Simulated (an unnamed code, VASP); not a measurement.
**Two plane-wave programs on VSe2**

```
V Se
1.0
     3.35500    0.00000    0.00000
    -1.67750    2.90552    0.00000
     0.00000    0.00000    6.13400
V Se
1 2
Direct
  0.00000 0.00000 0.00000
  0.33333 0.66667 0.25000
  0.66667 0.33333 0.75000
```

Alike in both runs: task single point; functional LDA; k mesh 7 × 7 × 3; occupations gaussian, width 0.05 eV; no spin polarisation; Hubbard terms V d U = 4.0 eV.

```csv
,VASP,unnamed code
version,VASP 6.6.1,unnamed code
potentials or method,"VASP PAW LDA potentials, release 64 (V_sv, Se)","scalar-relativistic, plane waves, PAW"
plane-wave cutoff (eV),520,420
valence electrons in the cell,25,45
```

The unnamed code gave:

* gap on the k mesh at the Fermi level (eV): none
* pressure (GPa): -2.9
* largest component of the traceless stress (GPa): 0.97
* rms of the force components (eV/Å): 0.040

Task: What did VASP give for the same quantities?

Result: gap on the k mesh at the Fermi level (eV): none; pressure (GPa): -2.0; largest component of the traceless stress (GPa): 1.54; rms of the force components (eV/Å): 0.053.

The programs project onto different local orbitals, so the same U acts differently. Atom by atom the forces differ by 0.093 eV/Å (rms over components). A gap of «none» marks a metal or a gap that the smearing closes. The two sets of potentials don't hold the same shells in valence. The unnamed code warned: «filled_band_counts_differ_across_k_points».

Caveats: the run has no spin polarisation; U without spin polarisation on a metal has little footing.

How long it took:

- unnamed code: 2.1 s of wall time on 2 threads of an AMD EPYC 7R43 (Zen 3), started by `dft run input.yaml --threads 2 --pin off --max-ram 3072MiB --backend cpu --events-out ev --progress --plain --runs-dir out`.

Each run was timed once on a host shared with other jobs, which can slow it. A time includes anything else that the run computed. The unnamed code was a development build.
